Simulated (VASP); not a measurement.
# CaF2 (Fluorite) with PBE + D3(BJ): from relaxation to properties, part 4 of 8

How well does PBE + D3(BJ) reproduce what experiment finds for CaF2 (Fluorite)? The cell is relaxed first, and properties follow on it. The start is a cell from a database of measured crystal structures.

VASP 6.6.1, plane waves and PAW; the level of theory is named at each step.

So far, least gap on mesh and path (eV): step 4 (band structure (PBE + D3(BJ))) 7.24. The relaxed cell has a = 5.474 Å (conventional setting).

## 7. Dielectric tensor and Born charges (PBE + D3(BJ))

Level of this step: PBE with D3(BJ); plane waves and PAW (Ca_sv, F) (VASP).

The response to a static field gives the electronic dielectric tensor and the Born charges. It needs tightly converged orbitals, hence the small EDIFF.

INCAR reads:

```
SYSTEM = CaF2
PREC = Accurate
ENCUT = 520
EDIFF = 1E-08
NELM = 100
ISMEAR = 0
SIGMA = 0.01
LREAL = .FALSE.
ALGO = Normal
GGA = PE
IVDW = 12
NBANDS = 18
LORBIT = 11
LWAVE = .FALSE.
LCHARG = .FALSE.
KPAR = 2
LEPSILON = .TRUE.
```

POSCAR reads:

```
CaF2
1.0
    0.0000000000      2.7369642867      2.7369642867
    2.7369642867      0.0000000000      2.7369642867
    2.7369642867      2.7369642867      0.0000000000
Ca F
1 2
Direct
    0.0000000000      0.0000000000      0.0000000000
    0.2500000000      0.2500000000      0.2500000000
    0.7500000000      0.7500000000      0.7500000000
```

KPOINTS reads:

```
Automatic mesh
0
Gamma
10 10 10
0 0 0
```

Potentials, in the order of the species: Ca_sv and F (PBE family, release 64).

On the command line:

```sh
$ mpirun -np 2 vasp_std
```

Output:

```text
[... set-up lines as in an earlier step ...]
 entering main loop
       N       E                     dE             d eps       ncg     rms          rms(c)
DAV:   1     0.217459367508E+03    0.21746E+03   -0.13792E+04  1692   0.136E+03
DAV:   2    -0.797631007677E+01   -0.22544E+03   -0.22036E+03  2096   0.363E+02
DAV:   3    -0.182299461961E+02   -0.10254E+02   -0.10225E+02  1846   0.826E+01
DAV:   4    -0.186355137466E+02   -0.40557E+00   -0.40524E+00  2796   0.123E+01
DAV:   5    -0.186384491354E+02   -0.29354E-02   -0.29353E-02  1844   0.121E+00    0.802E+00
DAV:   6    -0.173074862485E+02    0.13310E+01   -0.60729E+00  1758   0.170E+01    0.306E+00
DAV:   7    -0.173097664922E+02   -0.22802E-02   -0.15220E-01  2038   0.359E+00    0.170E+00
DAV:   8    -0.173288205845E+02   -0.19054E-01   -0.38767E-02  1940   0.215E+00    0.183E-01
DAV:   9    -0.173323243391E+02   -0.35038E-02   -0.76413E-03  2146   0.628E-01    0.137E-01
DAV:  10    -0.173330854501E+02   -0.76111E-03   -0.13792E-03  1834   0.297E-01    0.177E-02
DAV:  11    -0.173331076378E+02   -0.22188E-04   -0.55408E-05  2166   0.637E-02    0.107E-02
DAV:  12    -0.173331136075E+02   -0.59697E-05   -0.14203E-05  2112   0.353E-02    0.411E-03
DAV:  13    -0.173331134658E+02    0.14176E-06   -0.45675E-06  2202   0.174E-02    0.447E-03
DAV:  14    -0.173331131486E+02    0.31712E-06   -0.19038E-06  1798   0.981E-03    0.476E-04
DAV:  15    -0.173331131649E+02   -0.16285E-07   -0.28933E-08  2092   0.179E-03    0.276E-04
DAV:  16    -0.173331131459E+02    0.18976E-07   -0.22565E-09  1414   0.488E-04    0.403E-05
DAV:  17    -0.173331131468E+02   -0.83810E-09   -0.66752E-10   916   0.196E-04
   1 F= -.17799654E+02 E0= -.17799654E+02  d E =-.465671E-98
 Linear response reoptimize wavefunctions to high precision
DAV:   1    -0.173331131479E+02    0.46654E+00   -0.24897E-10  1032   0.965E-05
DAV:   2    -0.173331131479E+02    0.17280E-10   -0.11773E-10   882   0.531E-05
 Linear response G [H, r] |phi>, progress :
  Direction:   1
       N       E                     dE             d eps       ncg     rms
RMM:   1    -0.811296615388E+02   -0.81130E+02    0.55522E+02  3106   0.153E+02
RMM:   2    -0.819219394588E+02   -0.79228E+00   -0.11754E+01  2782   0.288E+01
RMM:   3    -0.825823585262E+02   -0.66042E+00   -0.37610E+00  3576   0.843E+00
RMM:   4    -0.827345952725E+02   -0.15224E+00   -0.76765E-01  4048   0.312E+00
RMM:   5    -0.827665099347E+02   -0.31915E-01   -0.13814E-01  3970   0.118E+00
RMM:   6    -0.827711986407E+02   -0.46887E-02   -0.31255E-02  4063   0.529E-01
RMM:   7    -0.827724313319E+02   -0.12327E-02   -0.69191E-03  4062   0.238E-01
RMM:   8    -0.827726962468E+02   -0.26491E-03   -0.85222E-03  3998   0.110E-01
RMM:   9    -0.827726659720E+02    0.30275E-04   -0.15773E-03  3985   0.521E-02
RMM:  10    -0.827727426720E+02   -0.76700E-04    0.21852E-03  4026   0.257E-02
RMM:  11    -0.827727342562E+02    0.84159E-05   -0.98735E-04  4011   0.126E-02
RMM:  12    -0.827727686943E+02   -0.34438E-04   -0.87333E-04  3953   0.645E-03
RMM:  13    -0.827727555834E+02    0.13111E-04   -0.95969E-04  3800   0.324E-03
RMM:  14    -0.827727611103E+02   -0.55269E-05   -0.54751E-04  3624   0.174E-03
RMM:  15    -0.827727582494E+02    0.28609E-05   -0.39640E-04  3343   0.970E-04
RMM:  16    -0.827727593982E+02   -0.11488E-05   -0.23013E-04  3025   0.581E-04
RMM:  17    -0.827727586414E+02    0.75684E-06   -0.15673E-04  2816   0.384E-04
RMM:  18    -0.827727589595E+02   -0.31813E-06   -0.90256E-05  2540   0.286E-04
RMM:  19    -0.827727587680E+02    0.19144E-06   -0.53524E-05  2301   0.239E-04
RMM:  20    -0.827727586247E+02    0.14331E-06   -0.28563E-05  2110   0.216E-04
RMM:  21    -0.827727585768E+02    0.47953E-07   -0.16960E-05  1945   0.206E-04
RMM:  22    -0.827727585873E+02   -0.10515E-07   -0.15507E-05  1840   0.202E-04
RMM:  23    -0.827727585750E+02    0.12260E-07   -0.19855E-05  1730   0.200E-04
 Linear response G [H, r] |phi>, progress :
  Direction:   2
       N       E                     dE             d eps       ncg     rms
RMM:   1    -0.809073671677E+02   -0.80907E+02    0.57432E+02  3122   0.152E+02
RMM:   2    -0.810233302559E+02   -0.11596E+00   -0.12461E+01  2778   0.289E+01
RMM:   3    -0.816248386575E+02   -0.60151E+00   -0.36160E+00  3572   0.828E+00
RMM:   4    -0.817791673628E+02   -0.15433E+00   -0.73334E-01  4036   0.312E+00
RMM:   5    -0.818115799600E+02   -0.32413E-01   -0.13981E-01  3955   0.122E+00
RMM:   6    -0.818164638903E+02   -0.48839E-02   -0.31672E-02  4044   0.552E-01
RMM:   7    -0.818177087055E+02   -0.12448E-02   -0.73684E-03  4065   0.257E-01
RMM:   8    -0.818179773795E+02   -0.26867E-03   -0.11851E-02  3990   0.122E-01
RMM:   9    -0.818180568920E+02   -0.79513E-04   -0.26511E-03  3958   0.592E-02
RMM:  10    -0.818180628493E+02   -0.59573E-05    0.13692E-02  4011   0.299E-02
RMM:  11    -0.818180623997E+02    0.44951E-06    0.51839E-03  4002   0.148E-02
RMM:  12    -0.818180734678E+02   -0.11068E-04    0.61314E-03  3960   0.755E-03
RMM:  13    -0.818180669330E+02    0.65348E-05    0.17250E-03  3846   0.385E-03
RMM:  14    -0.818180693974E+02   -0.24644E-05    0.15517E-03  3650   0.202E-03
RMM:  15    -0.818180679752E+02    0.14222E-05    0.33061E-04  3431   0.108E-03
RMM:  16    -0.818180686816E+02   -0.70637E-06    0.43458E-04  3160   0.607E-04
RMM:  17    -0.818180684291E+02    0.25241E-06    0.45475E-05  2899   0.366E-04
RMM:  18    -0.818180685844E+02   -0.15522E-06    0.57214E-05  2641   0.245E-04
RMM:  19    -0.818180685151E+02    0.69277E-07   -0.51749E-05  2398   0.182E-04
RMM:  20    -0.818180685536E+02   -0.38513E-07   -0.49095E-05  2223   0.152E-04
RMM:  21    -0.818180685039E+02    0.49720E-07   -0.67931E-05  2028   0.137E-04
RMM:  22    -0.818180685291E+02   -0.25231E-07   -0.77737E-05  1915   0.130E-04
RMM:  23    -0.818180685388E+02   -0.96558E-08   -0.73842E-05  1812   0.126E-04
RMM:  24    -0.818180685221E+02    0.16693E-07   -0.70843E-05  1741   0.125E-04
RMM:  25    -0.818180685453E+02   -0.23228E-07   -0.72603E-05  1717   0.124E-04
 Linear response G [H, r] |phi>, progress :
  Direction:   3
       N       E                     dE             d eps       ncg     rms
RMM:   1    -0.808333321137E+02   -0.80833E+02    0.51235E+02  3115   0.149E+02
RMM:   2    -0.816653154949E+02   -0.83198E+00   -0.97558E+00  2766   0.268E+01
RMM:   3    -0.821476269646E+02   -0.48231E+00   -0.29880E+00  3416   0.734E+00
RMM:   4    -0.822637192808E+02   -0.11609E+00   -0.59309E-01  3728   0.266E+00
RMM:   5    -0.822886911689E+02   -0.24972E-01   -0.14401E-01  3760   0.106E+00
RMM:   6    -0.822927803768E+02   -0.40892E-02   -0.37636E-02  3765   0.490E-01
[...]
RMM:   9    -0.145913173187E+00   -0.10904E-06   -0.46523E-06  3615   0.239E-03
RMM:  10    -0.145913206023E+00   -0.32836E-07   -0.26929E-06  3474   0.112E-03
RMM:  11    -0.145913212241E+00   -0.62180E-08   -0.13480E-06  3367   0.567E-04
RMM:  12    -0.145913213891E+00   -0.16498E-08   -0.80376E-07  3274   0.276E-04
RMM:  13    -0.145913214116E+00   -0.22467E-09   -0.34295E-07  3042   0.145E-04
RMM:  14    -0.145913214160E+00   -0.44277E-10   -0.20685E-07  2668   0.800E-05
RMM:  15    -0.145913213583E+00    0.57671E-09   -0.81149E-08  2263   0.569E-05
 change of polarisation eV/A/(eV/A) component  2 :    -0.000     0.292    -0.002
 dielectric tensor                  component  2 :    -0.002     2.288    -0.008
 Linear response to external field (no local field effect), progress :
  Direction:   3
       N       E                     dE             d eps       ncg     rms          rms(c)
RMM:   1    -0.154735934345E+00   -0.15474E+00   -0.24118E-01  3538   0.360E+00
RMM:   2    -0.157007245204E+00   -0.22713E-02   -0.19315E-02  3164   0.722E-01
RMM:   3    -0.158298358459E+00   -0.12911E-02   -0.50218E-03  3545   0.255E-01
RMM:   4    -0.158612397714E+00   -0.31404E-03   -0.84958E-04  3808   0.101E-01
RMM:   5    -0.158665119123E+00   -0.52721E-04   -0.19625E-04  3771   0.452E-02
RMM:   6    -0.158677465188E+00   -0.12346E-04   -0.36680E-05  3627   0.196E-02
RMM:   7    -0.158679702373E+00   -0.22372E-05   -0.90352E-06  3454   0.914E-03
RMM:   8    -0.158680254286E+00   -0.55191E-06   -0.64734E-06  3388   0.417E-03
RMM:   9    -0.158680359160E+00   -0.10487E-06   -0.46549E-06  3220   0.207E-03
RMM:  10    -0.158680387503E+00   -0.28343E-07   -0.28226E-06  3113   0.961E-04
RMM:  11    -0.158680393149E+00   -0.56458E-08   -0.13238E-06  2974   0.492E-04
RMM:  12    -0.158680394909E+00   -0.17598E-08   -0.68318E-07  2837   0.239E-04
RMM:  13    -0.158680395155E+00   -0.24639E-09   -0.32447E-07  2569   0.125E-04
RMM:  14    -0.158680395178E+00   -0.23392E-10   -0.17626E-07  2240   0.732E-05
RMM:  15    -0.158680395183E+00   -0.44791E-11   -0.83065E-08  1891   0.540E-05
 change of polarisation eV/A/(eV/A) component  3 :     0.001    -0.002     0.317
 dielectric tensor                  component  3 :     0.007    -0.008     2.400
 Linear response to external field, progress :
  Direction:   1
       N       E                     dE             d eps       ncg     rms          rms(c)
RMM:   1    -0.148487436000E+00   -0.14849E+00   -0.20774E-01  7873   0.364E+00
RMM:   2    -0.151346481792E+00   -0.28590E-02   -0.23607E-02  6814   0.784E-01    0.680E-01
RMM:   3    -0.146109869780E+00    0.52366E-02   -0.89589E-03  6656   0.700E-01    0.343E-01
RMM:   4    -0.151012182901E+00   -0.49023E-02   -0.47795E-03  7182   0.556E-01    0.110E-01
RMM:   5    -0.155495583804E+00   -0.44834E-02   -0.21167E-03  7616   0.259E-01    0.236E-02
RMM:   6    -0.156200211586E+00   -0.70463E-03   -0.50550E-04  8122   0.987E-02    0.114E-02
RMM:   7    -0.156379563153E+00   -0.17935E-03   -0.94055E-05  8064   0.423E-02    0.379E-03
RMM:   8    -0.156375042965E+00    0.45202E-05   -0.29057E-05  8443   0.194E-02    0.224E-03
RMM:   9    -0.156379672850E+00   -0.46299E-05   -0.16082E-05  8678   0.883E-03    0.259E-03
RMM:  10    -0.156371479957E+00    0.81929E-05   -0.61091E-06  8335   0.481E-03    0.505E-03
RMM:  11    -0.156386848780E+00   -0.15369E-04   -0.27545E-06  7601   0.379E-03    0.815E-04
RMM:  12    -0.156394147325E+00   -0.72985E-05   -0.14235E-06  8305   0.200E-03    0.136E-03
RMM:  13    -0.156395333581E+00   -0.11863E-05   -0.70859E-07  8338   0.712E-04    0.145E-03
RMM:  14    -0.156395518452E+00   -0.18487E-06   -0.32951E-07  7459   0.516E-04    0.972E-04
RMM:  15    -0.156394276704E+00    0.12417E-05   -0.25807E-07  7970   0.333E-04    0.545E-04
RMM:  16    -0.156393265247E+00    0.10115E-05   -0.10342E-07  8057   0.199E-04    0.271E-04
RMM:  17    -0.156392510967E+00    0.75428E-06   -0.36681E-08  7494   0.146E-04    0.590E-05
RMM:  18    -0.156392308971E+00    0.20200E-06   -0.10236E-08  6240   0.716E-05    0.246E-06
 change of polarisation eV/A/(eV/A) component  1 :     0.287     0.001     0.000
 dielectric tensor                  component  1 :     2.267     0.005     0.000
 Linear response to external field, progress :
  Direction:   2
       N       E                     dE             d eps       ncg     rms          rms(c)
RMM:   1    -0.148532363217E+00   -0.14853E+00   -0.20819E-01  7910   0.365E+00
RMM:   2    -0.151340453421E+00   -0.28081E-02   -0.23525E-02  6828   0.788E-01    0.680E-01
RMM:   3    -0.146106518455E+00    0.52339E-02   -0.90400E-03  6690   0.702E-01    0.343E-01
RMM:   4    -0.151010108837E+00   -0.49036E-02   -0.48047E-03  7221   0.556E-01    0.110E-01
RMM:   5    -0.155494595663E+00   -0.44845E-02   -0.21261E-03  7660   0.260E-01    0.236E-02
RMM:   6    -0.156199810871E+00   -0.70522E-03   -0.50824E-04  8172   0.993E-02    0.114E-02
RMM:   7    -0.156379856623E+00   -0.18005E-03   -0.94973E-05  8118   0.426E-02    0.380E-03
RMM:   8    -0.156375177811E+00    0.46788E-05   -0.24235E-05  8493   0.196E-02    0.224E-03
RMM:   9    -0.156379658254E+00   -0.44804E-05   -0.16612E-05  8741   0.892E-03    0.262E-03
RMM:  10    -0.156371582176E+00    0.80761E-05   -0.70831E-06  8414   0.483E-03    0.503E-03
RMM:  11    -0.156386964524E+00   -0.15382E-04   -0.32392E-06  7647   0.382E-03    0.791E-04
RMM:  12    -0.156394975611E+00   -0.80111E-05   -0.17879E-06  8317   0.208E-03    0.163E-03
RMM:  13    -0.156396056441E+00   -0.10808E-05   -0.10826E-06  8428   0.739E-04    0.168E-03
RMM:  14    -0.156395832672E+00    0.22377E-06   -0.55924E-07  7455   0.560E-04    0.107E-03
RMM:  15    -0.156394444648E+00    0.13880E-05   -0.35603E-07  8083   0.367E-04    0.588E-04
RMM:  16    -0.156393317527E+00    0.11271E-05   -0.19994E-07  8197   0.221E-04    0.286E-04
RMM:  17    -0.156392530358E+00    0.78717E-06   -0.90080E-08  7738   0.154E-04    0.630E-05
RMM:  18    -0.156392300706E+00    0.22965E-06   -0.68505E-09  6401   0.735E-05    0.262E-06
 change of polarisation eV/A/(eV/A) component  2 :    -0.000     0.287    -0.002
 dielectric tensor                  component  2 :    -0.000     2.267    -0.008
 Linear response to external field, progress :
  Direction:   3
       N       E                     dE             d eps       ncg     rms          rms(c)
RMM:   1    -0.148530729605E+00   -0.14853E+00   -0.20817E-01  7910   0.365E+00
RMM:   2    -0.151341057321E+00   -0.28103E-02   -0.23533E-02  6829   0.788E-01    0.680E-01
RMM:   3    -0.146106749409E+00    0.52343E-02   -0.90372E-03  6688   0.702E-01    0.343E-01
RMM:   4    -0.151010131522E+00   -0.49034E-02   -0.48038E-03  7218   0.556E-01    0.110E-01
RMM:   5    -0.155494562190E+00   -0.44844E-02   -0.21260E-03  7657   0.260E-01    0.236E-02
RMM:   6    -0.156199834582E+00   -0.70527E-03   -0.50824E-04  8169   0.993E-02    0.114E-02
RMM:   7    -0.156379843127E+00   -0.18001E-03   -0.94399E-05  8119   0.426E-02    0.381E-03
RMM:   8    -0.156375071444E+00    0.47717E-05   -0.30538E-05  8492   0.195E-02    0.224E-03
RMM:   9    -0.156379457117E+00   -0.43857E-05   -0.11624E-05  8745   0.892E-03    0.264E-03
RMM:  10    -0.156371602564E+00    0.78546E-05   -0.66730E-06  8419   0.482E-03    0.501E-03
RMM:  11    -0.156386958050E+00   -0.15355E-04   -0.31429E-06  7641   0.381E-03    0.804E-04
RMM:  12    -0.156395392619E+00   -0.84346E-05   -0.11973E-06  8275   0.213E-03    0.179E-03
RMM:  13    -0.156396625184E+00   -0.12326E-05   -0.11759E-06  8401   0.758E-04    0.186E-03
RMM:  14    -0.156396048866E+00    0.57632E-06   -0.44701E-07  7446   0.601E-04    0.115E-03
RMM:  15    -0.156394620127E+00    0.14287E-05   -0.36671E-07  8116   0.387E-04    0.637E-04
RMM:  16    -0.156393391089E+00    0.12290E-05   -0.17367E-07  8198   0.239E-04    0.307E-04
RMM:  17    -0.156392542013E+00    0.84908E-06   -0.71201E-08  7836   0.165E-04    0.679E-05
RMM:  18    -0.156392293962E+00    0.24805E-06   -0.48141E-08  6570   0.772E-05    0.249E-06
 change of polarisation eV/A/(eV/A) component  3 :    -0.001    -0.001     0.287
 dielectric tensor                  component  3 :    -0.003    -0.003     2.267
 Born effective charges drift removed
```

Elapsed: 3.3 min, on 2 MPI ranks of Intel Xeon 6975P-C (Granite Rapids), shared host; peak memory 0.68 GiB; 6.6 min of CPU time.

Parts of OUTCAR (step 7):

```text
   k-points           NKPTS =     47   k-points in BZ     NKDIM =     47   number of bands    NBANDS=     18

   NELECT =      24.0000    total number of electrons

  Total       0.01344     0.01344     0.01344     0.00000     0.00000    -0.00000
  in kB       0.52514     0.52514     0.52514     0.00000     0.00000    -0.00000
  external pressure =        0.53 kB  Pullay stress =        0.00 kB

 POSITION                                       TOTAL-FORCE (eV/Angst)
 -----------------------------------------------------------------------------------
      0.00000      0.00000      0.00000        -0.000000     -0.000000     -0.000000
      1.36848      1.36848      1.36848         0.000000      0.000000      0.000000
      4.10545      4.10545      4.10545        -0.000000     -0.000000     -0.000000
 -----------------------------------------------------------------------------------
    total drift:                                0.000000     -0.000000      0.000000

 Edisp (eV)   -0.46654

 Edisp (eV)   -0.46654

 MACROSCOPIC STATIC DIELECTRIC TENSOR (including local field effects in DFT)
 ------------------------------------------------------
           2.267150     0.000000     0.000000
           0.000000     2.267150     0.000000
          -0.000000    -0.000000     2.267150
 ------------------------------------------------------

 PIEZOELECTRIC TENSOR (including local field effects)  for field in x, y, z        (C/m^2)
          XX          YY          ZZ          XY          YZ          ZX
  --------------------------------------------------------------------------------
  x     0.00000     0.00000     0.00000     0.00000     0.00000     0.00000
  y     0.00000     0.00000     0.00000     0.00000     0.00000     0.00000
  z     0.00000     0.00000     0.00000     0.00000     0.00000     0.00000

 BORN EFFECTIVE CHARGES (including local field effects) (in |e|, cummulative output)
 ---------------------------------------------------------------------------------
 ion    1
    1     2.36462    -0.00000     0.00000
    2     0.00000     2.36462     0.00000
    3     0.00000     0.00000     2.36462
 ion    2
    1    -1.18231     0.00000     0.00000
    2     0.00000    -1.18231     0.00000
    3     0.00000     0.00000    -1.18231
 ion    3
    1    -1.18231     0.00000     0.00000
    2     0.00000    -1.18231     0.00000
    3     0.00000     0.00000    -1.18231

[... 6 parts as in an earlier step ...]

[... 4 further parts left out ...]
```

Energies printed during the response cycles are not total energies of the cell.

Numbers from this step:

- irreducible k-points: 47
- Fermi energy: -0.8557 eV
- pressure: 0.05251 GPa
- least direct gap on the k-mesh: 7.494 eV

Electronic dielectric tensor with local fields:

```
2.27 0.00 0.00
0.00 2.27 0.00
0.00 0.00 2.27
```

Born effective charge (e), principal values of the symmetric part by kind of site:

```
atom  atoms with these values    low  middle   high   mean
 Ca1                        1   2.36    2.36   2.36   2.36
  F2                        2  -1.18   -1.18  -1.18  -1.18
```

In full for F2:

```
-1.18  0.00  0.00
 0.00 -1.18  0.00
 0.00  0.00 -1.18
```

The Born charges sum to zero; the printed set may have that rule imposed, so this is no test. Born charges and mode vectors give each infrared mode its dipole; summed over the modes, dipole squared over frequency squared adds 5.58 to the electronic 2.27, for a mean static constant of 7.84. With one infrared mode the Lyddane-Sachs-Teller relation, LO/TO = (ε0/ε∞)^½, puts the longitudinal line at 461 cm⁻¹. The mean Born charge of F, -1.18 e, exceeds its nominal -1, the mark of charge that flows along bonds as atoms move.

[end of part 4 of 8]

[Lines on the potential files, build, host, timing and source positions are cut from VASP's logs without a mark.]

[Logs are printed without paths, hosts, clocks, repeated set-up lines and the standing remarks that a program may print on its own settings, such as how far it seeks lower states.]

[Hosts, paths, dates, database ids (printed as entryN), source tags and the programs' standing remarks are cut or masked in the printed files.]

[A measured line is paired with the nearest computed mode of its activity, which favours agreement.]

[In band tables of VASP the shares of atoms and orbitals are scaled to a sum of 1 inside the atoms' spheres.]
